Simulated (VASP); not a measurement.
Crystal: Hf2Ga.

```xyz
6
Lattice="-3.3450 3.3450 2.6470 3.3450 -3.3450 2.6470 3.3450 3.3450 -2.6470" Properties=species:S:1:pos:R:3 pbc="T T T"
Hf    1.0704    4.4154    0.0000
Hf    2.2746    1.0704    0.0000
Hf    2.2746   -1.0704    2.6470
Hf    1.0704    2.2746    2.6470
Ga    0.0000    0.0000    1.3235
Ga    0.0000    0.0000    3.9705
```

* Program: VASP 6.6.1
* Task: relaxation of cell and atoms
* Functional: PBEsol
* Potentials or basis: VASP PAW PBE potentials, release 64 (Hf_pv, Ga_d)
* Cutoff: 600 eV
* k mesh: 10 × 10 × 10
* Occupations: methfessel-paxton, width 0.1 eV
* Spin: no spin polarisation

At the start: pressure -3.9 GPa; volume 19.74 Å³/atom.

How do energy, volume and symmetry change on relaxing?

Over 9 steps the energy falls by 20.9 meV/atom and the volume is 19.05 Å³/atom (-3.5 %); space group I4/mcm (No. 140, to 0.05 Å).

The path:
| step | energy change (eV) | largest force (eV/Å) | pressure (GPa) | volume (Å³) |
| --- | --- | --- | --- | --- |
| 1 | 0.0000 | 0.5894 | -3.86 | 118.47 |
| 2 | -0.0497 | 0.3811 | 4.94 | 110.50 |
| 3 | -0.0865 | 0.4781 | 1.21 | 113.55 |
| 4 | -0.1210 | 0.1079 | 0.30 | 114.07 |
| 5 | -0.1217 | 0.0426 | 0.13 | 114.16 |
| 6 | -0.1251 | 0.0161 | -0.14 | 114.44 |
| 7 | -0.1254 | 0.0071 | -0.25 | 114.54 |
| 8 | -0.1254 | 0.0058 | 0.27 | 114.08 |
| 9 | -0.1256 | 0.0064 | 0.01 | 114.31 |

Final structure:
```yaml
crystal:
  lattice:
    - [-3.29804, 3.29804, 2.62722]
    - [3.29804, -3.29804, 2.62722]
    - [3.29804, 3.29804, -2.62722]
  atoms:
    - { symbol: Hf, position: [0.65420, 0.15420, 0.80841] }
    - { symbol: Hf, position: [0.15420, 0.34580, 0.50000] }
    - { symbol: Hf, position: [0.34580, 0.84580, 0.19159] }
    - { symbol: Hf, position: [0.84580, 0.65420, 0.50000] }
    - { symbol: Ga, position: [0.25000, 0.25000, 0.00000] }
    - { symbol: Ga, position: [0.75000, 0.75000, 0.00000] }
```

Caveat: the PAW data sets were made with another functional, which shifts forces and pressure a little.

Cost: the PBEsol cell relaxation behind this (6 atoms in its input) took 22 min of wall time on 2 MPI ranks of Intel Xeon 6975P-C (Granite Rapids). Command: `mpirun -np 2 vasp_std > vasp.out`. The host was shared with other jobs.
